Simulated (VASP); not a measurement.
## Gap, carriers and strain in PbO

Wanted: where the band edges of PbO lie, how heavy the carriers are and how strain moves the gap. The start is a cell from a database of measured crystal structures.

Calculated with VASP 6.6.1; LDA; plane waves and PAW (Pb_d, O), in the first sound run; inputs show where later runs differ.

The database entry behind the starting cell differs from later determinations by our own check (an axis about 0.4 % long against later determinations), so it need not match the best structure at ambient conditions.

**1. The starting structure**

The structure is tetragonal, space group P4/nmm (No. 129). Conventional cell: a = 3.990 Å, b = 3.990 Å, c = 5.010 Å, α = 90.00°, β = 90.00°, γ = 90.00°. Nearest to Pb lie 4 O at 2.33 Å. O has 4 Pb at 2.33 Å nearest. Farther neighbours and most contacts between anions are not listed.

**2. Relaxation of the atoms**

The cell is kept as given; the atoms are relaxed first, so that no residual force shifts the band edges.

The input, INCAR:

```
SYSTEM = PbO
PREC = Accurate
ENCUT = 520
EDIFF = 1E-06
NELM = 100
ISMEAR = 0
SIGMA = 0.02
LREAL = .FALSE.
ALGO = Normal
GGA = CA
NBANDS = 26
LORBIT = 11
LWAVE = .FALSE.
LCHARG = .FALSE.
KPAR = 4
IBRION = 2
NSW = 40
ISIF = 2
EDIFFG = -0.005
```

The input, POSCAR:

```
PbO
1.0
    3.9900000000      0.0000000000      0.0000000000
    0.0000000000      3.9900000000      0.0000000000
    0.0000000000      0.0000000000      5.0100000000
Pb O
2 2
Direct
    0.0000000000      0.5000000000      0.2400000000
    0.5000000000      0.0000000000      0.7600000000
    0.0000000000      0.0000000000      0.0000000000
    0.5000000000      0.5000000000      0.0000000000
```

The input, KPOINTS:

```
Automatic mesh
0
Gamma
8 8 6
0 0 0
```

The projector-augmented-wave data sets are Pb_d and O (LDA family, release 64).

Command:

```console
> mpirun -np 4 vasp_std
```

The log of the run:

```text
[banner, memory and clock lines left out]
running    4 mpi-ranks, on    1 nodes
 distrk:  each k-point on    1 cores,    4 groups
 distr:  one band on    1 cores,    1 groups

 POSCAR found type information on POSCAR PbO
 POSCAR found :  2 types and       4 ions
 LDA part: xc-table for (Slater(with rela. corr.)+CA(PZ))
 , standard interpolation
 POSCAR, INCAR and KPOINTS ok, starting setup
 FFT: planning ... GRIDC
 FFT: planning ... GRID_SOFT
 FFT: planning ... GRID
 WAVECAR not read
 entering main loop
       N       E                     dE             d eps       ncg     rms          rms(c)
DAV:   1     0.458154905184E+03    0.45815E+03   -0.19932E+04  3120   0.183E+03
DAV:   2     0.332892844532E+02   -0.42487E+03   -0.41290E+03  3210   0.466E+02
DAV:   3    -0.262359509478E+02   -0.59525E+02   -0.58241E+02  4088   0.189E+02
DAV:   4    -0.287613846188E+02   -0.25254E+01   -0.25147E+01  3702   0.406E+01
DAV:   5    -0.288342499833E+02   -0.72865E-01   -0.72811E-01  3868   0.724E+00    0.119E+01
DAV:   6    -0.246950326434E+02    0.41392E+01   -0.25980E+01  4676   0.421E+01    0.559E+00
DAV:   7    -0.244396013940E+02    0.25543E+00   -0.31107E+00  3996   0.133E+01    0.244E+00
DAV:   8    -0.243869658424E+02    0.52636E-01   -0.68357E-01  3418   0.536E+00    0.936E-01
DAV:   9    -0.243703070091E+02    0.16659E-01   -0.77346E-02  4998   0.237E+00    0.262E-01
DAV:  10    -0.243710604291E+02   -0.75342E-03   -0.13501E-02  3742   0.822E-01    0.804E-02
DAV:  11    -0.243708839150E+02    0.17651E-03   -0.20737E-03  5156   0.383E-01    0.645E-02
DAV:  12    -0.243708271800E+02    0.56735E-04   -0.27609E-04  4726   0.171E-01    0.237E-02
DAV:  13    -0.243708220955E+02    0.50845E-05   -0.52843E-05  3436   0.473E-02    0.331E-03
DAV:  14    -0.243708221041E+02   -0.85547E-08   -0.15586E-06  2506   0.163E-02
   1 F= -.24370822E+02 E0= -.24370822E+02  d E =-.243708E+02
 curvature:   0.00 expect dE= 0.000E+00 dE for cont linesearch  0.000E+00
 trial: gam= 0.00000 g(F)=  0.277E-01 g(S)=  0.000E+00 ort = 0.000E+00 (trialstep = 0.100E+01)
 search vector abs. value=  0.277E-01
 bond charge predicted
       N       E                     dE             d eps       ncg     rms          rms(c)
DAV:   1    -0.243582504105E+02    0.12572E-01   -0.95638E+00  3744   0.162E+01    0.332E-01
DAV:   2    -0.243890537355E+02   -0.30803E-01   -0.32037E-01  4552   0.515E+00    0.182E-01
DAV:   3    -0.243883912308E+02    0.66250E-03   -0.24039E-03  4346   0.637E-01    0.120E-01
DAV:   4    -0.243878696150E+02    0.52162E-03   -0.19129E-03  3936   0.808E-01    0.282E-02
DAV:   5    -0.243878812600E+02   -0.11645E-04   -0.22822E-04  3456   0.107E-01    0.147E-02
DAV:   6    -0.243878754125E+02    0.58475E-05   -0.23471E-05  4480   0.707E-02    0.525E-03
DAV:   7    -0.243878751740E+02    0.23842E-06   -0.34944E-06  2774   0.279E-02
   2 F= -.24387875E+02 E0= -.24387875E+02  d E =-.170531E-01
 trial-energy change:   -0.017053  1 .order   -0.016998   -0.027714   -0.006282
 step:   1.2875(harm=  1.2931)  dis= 0.03329  next Energy=   -24.388779 (dE=-0.180E-01)
 bond charge predicted
       N       E                     dE             d eps       ncg     rms          rms(c)
DAV:   1    -0.243873379482E+02    0.53746E-03   -0.79660E-01  3772   0.460E+00    0.791E-02
DAV:   2    -0.243888655788E+02   -0.15276E-02   -0.16297E-02  4506   0.124E+00    0.440E-02
DAV:   3    -0.243888209361E+02    0.44643E-04   -0.15745E-04  4640   0.168E-01    0.277E-02
DAV:   4    -0.243887929528E+02    0.27983E-04   -0.99720E-05  4038   0.182E-01    0.684E-03
DAV:   5    -0.243887935170E+02   -0.56422E-06   -0.12200E-05  3416   0.246E-02    0.352E-03
DAV:   6    -0.243887930214E+02    0.49565E-06   -0.22700E-06  1998   0.283E-02
   3 F= -.24388793E+02 E0= -.24388793E+02  d E =-.179709E-01
 curvature:  -0.65 expect dE=-0.161E-07 dE for cont linesearch -0.161E-07
 trial: gam=-0.00095 g(F)=  0.249E-07 g(S)=  0.000E+00 ort = 0.262E-04 (trialstep = 0.106E+01)
 search vector abs. value=  0.100E-09
 reached required accuracy - stopping structural energy minimisation
```

Wall time 90 s (4 MPI ranks of AMD EPYC 7R43, shared host); peak memory 0.79 GiB.

Lines that name or quote the potential files are left out of all logs, and their timing lines are given in words.

Parts of OUTCAR (step 2):

```text
ion  position               nearest neighbor table
   1  0.000  0.500  0.240-   3 2.33   4 2.33   3 2.33   4 2.33   2 3.71   2 3.71   2 3.71   2 3.71
                             2 3.84   2 3.84   2 3.84   2 3.84
   2  0.500  0.000  0.760-   3 2.33   4 2.33   4 2.33   3 2.33   1 3.71   1 3.71   1 3.71   1 3.71
                             1 3.84   1 3.84   1 3.84   1 3.84
   3  0.000  0.000  0.000-   1 2.33   2 2.33   1 2.33   2 2.33
   4  0.500  0.500  0.000-   1 2.33   2 2.33   2 2.33   1 2.33

  LATTYP: Found a simple tetragonal cell.
 ALAT       =     3.9900000000
 C/A-ratio  =     1.2556390977

 Subroutine GETGRP returns: Found 16 space group operations
 (whereof  8 operations were pure point group operations)

The static configuration has the point symmetry D_2d.
 The point group associated with its full space group is D_4h.

 Found     60 irreducible k-points:

   k-points           NKPTS =     60   k-points in BZ     NKDIM =     60   number of bands    NBANDS=     26

   dimension x,y,z NGX =    30 NGY =   30 NGZ =   40
   dimension x,y,z NGXF=    60 NGYF=   60 NGZF=   80

   ENCUT  =  520.0 eV  38.22 Ry    6.18 a.u.   7.42  7.42  9.32*2*pi/ulx,y,z

   NELECT =      40.0000    total number of electrons

 k-points in reciprocal lattice and weights: Automatic mesh
   0.00000000  0.00000000  0.00000000       0.003
   0.12500000  0.00000000  0.00000000       0.010
   0.25000000  0.00000000  0.00000000       0.010
   0.37500000  0.00000000  0.00000000       0.010
   0.50000000  0.00000000  0.00000000       0.005
   0.12500000  0.12500000  0.00000000       0.010
   0.25000000  0.12500000  0.00000000       0.021
   0.37500000  0.12500000  0.00000000       0.021
   0.50000000  0.12500000  0.00000000       0.010
[...]
0.50000000  0.37500000  0.50000000       0.010
   0.50000000  0.50000000  0.50000000       0.003

 average (electrostatic) potential at core
       1 -91.4297       2 -91.4297       3 -70.6030       4 -70.6030

 E-fermi :   4.9279

 k-point     1 :       0.0000    0.0000    0.0000
  band No.  band energies     occupation
    ...
     16       0.4036      2.00000
     17       3.0336      2.00000
     18       3.0336      2.00000
     19       3.0630      2.00000
     20       4.7479      2.00000
     21       7.0476      0.00000
     22      10.0250      0.00000
     23      10.4405      0.00000
     24      10.4405      0.00000
     25      11.2893      0.00000
    ...

 k-point     2 :       0.1250    0.0000    0.0000
  band No.  band energies     occupation
    ...
     16       0.4989      2.00000
     17       2.6637      2.00000
     18       2.9271      2.00000
     19       3.0623      2.00000
     20       4.7753      2.00000
     21       7.4818      0.00000
     22       9.2911      0.00000
     23      10.4817      0.00000
     24      10.5203      0.00000
     25      10.7505      0.00000
    ...

 k-point     3 :       0.2500    0.0000    0.0000
  band No.  band energies     occupation
    ...
     16       0.7718      2.00000
     17       2.2567      2.00000
     18       2.6269      2.00000
     19       2.8019      2.00000
     20       4.6111      2.00000
     21       8.2521      0.00000
     22       8.3244      0.00000
     23      10.1470      0.00000
     24      10.7505      0.00000
     25      10.9181      0.00000
    ...

  Total       -0.9971025     -0.9971025     -0.4718130      0.0000000      0.0000000      0.0000000
  in kB      -20.0293517    -20.0293517     -9.4775689      0.0000000      0.0000000      0.0000000
  external PRESSURE =     -16.5120908 kB  Pullay stress =       0.0000000 kB

  energy-cutoff  :      520.00
  volume of cell :       79.76
      direct lattice vectors                 reciprocal lattice vectors
     3.990000000  0.000000000  0.000000000     0.250626566  0.000000000  0.000000000
     0.000000000  3.990000000  0.000000000     0.000000000  0.250626566  0.000000000
     0.000000000  0.000000000  5.010000000     0.000000000  0.000000000  0.199600798

 POSITION                                       TOTAL-FORCE (eV/Angst)
 -----------------------------------------------------------------------------------
      0.00000      1.99500      1.16911         0.000000      0.000000     -0.000508
      1.99500      0.00000      3.84089         0.000000     -0.000000      0.000508
      0.00000      0.00000      0.00000         0.000000      0.000000      0.000000
      1.99500      1.99500      0.00000         0.000000     -0.000000      0.000000
 -----------------------------------------------------------------------------------
    total drift:                                0.000000      0.000000      0.000000

  FREE ENERGIE OF THE ION-ELECTRON SYSTEM (eV)
  ---------------------------------------------------
  free  energy   TOTEN  =       -24.3887930214 eV

  energy  without entropy=      -24.3887930214  energy(sigma->0) =      -24.38879302

 reached required accuracy - stopping structural energy minimisation

 total charge
# of ion       s       p       d       tot
------------------------------------------
    1        1.374   0.638   9.878  11.891
    2        1.374   0.638   9.878  11.891
    3        1.568   3.375   0.000   4.943
    4        1.568   3.375   0.000   4.943
--------------------------------------------------
tot          5.883   8.027  19.757  33.667

[... 3 further parts left out ...]
```

CONTCAR:

```
PbO
   1.00000000000000
     3.9900000000000002    0.0000000000000000    0.0000000000000000
     0.0000000000000000    3.9900000000000002    0.0000000000000000
     0.0000000000000000    0.0000000000000000    5.0099999999999998
  Pb              O
     2     2
Direct
     0.0000000000000000    0.5000000000000000    0.2333557640944873
     0.5000000000000000    0.0000000000000000    0.7666442359055127
     0.0000000000000000    0.0000000000000000    0.0000000000000000
     0.5000000000000000    0.5000000000000000    0.0000000000000000
```

The gap is read on the k-mesh alone, so it is an upper bound where the band edges lie off the mesh. The run keeps the 16 symmetry operations of its start, so it cannot find a distortion of lower symmetry.

Relaxation path:

```tsv
step	energy less that of the first step (eV)	largest force (eV/Å)
1	0.0000	0.5359
2	-0.0171	0.1215
3	-0.0180	0.0005
```

The atoms that moved most (Å):

```tsv
atom	dx	dy	dz	length
Pb1	0.000	0.000	-0.033	0.033
Pb2	0.000	0.000	0.033	0.033
```

The relaxed structure:

```xyz
4
Lattice="3.9900 0.0000 0.0000 0.0000 3.9900 0.0000 0.0000 0.0000 5.0100" Properties=species:S:1:pos:R:3 pbc="T T T"
Pb    0.0000    1.9950    1.1691
Pb    1.9950    0.0000    3.8409
O     0.0000    0.0000    0.0000
O     1.9950    1.9950    0.0000
```

Numbers from this step:

* SCF cycles: 27
* electrons: 40
* bands: 26
* irreducible k-points: 60
* symmetry operations: 16
* free energy (TOTEN): -24.39 eV
* Fermi energy: 4.928 eV
* pressure: -1.651 GPa
* metallic: no
* valence top at k: 0.125, 0, 0
* conduction bottom at k: 0.5, 0.5, 0
* least direct gap at k: 0, 0, 0.1667
* gap on the k-mesh: 1.244 eV
* least direct gap on the k-mesh: 2.178 eV

The relaxation ends 4.5 meV an atom lower, with a largest force of 5.1e-4 eV/Å.

(Part 1 of 11 ends here.)

[Lines on the potential files, build, host, timing and source positions are cut from VASP's logs without a mark.]

[Logs are printed without paths, hosts, clocks, repeated set-up lines and the standing remarks that a program may print on its own settings, such as how far it seeks lower states.]

[Hosts, paths, dates, database ids (printed as entryN), source tags and the programs' standing remarks are cut or masked in the printed files.]

[In band tables of VASP the shares of atoms and orbitals are scaled to a sum of 1 inside the atoms' spheres.]
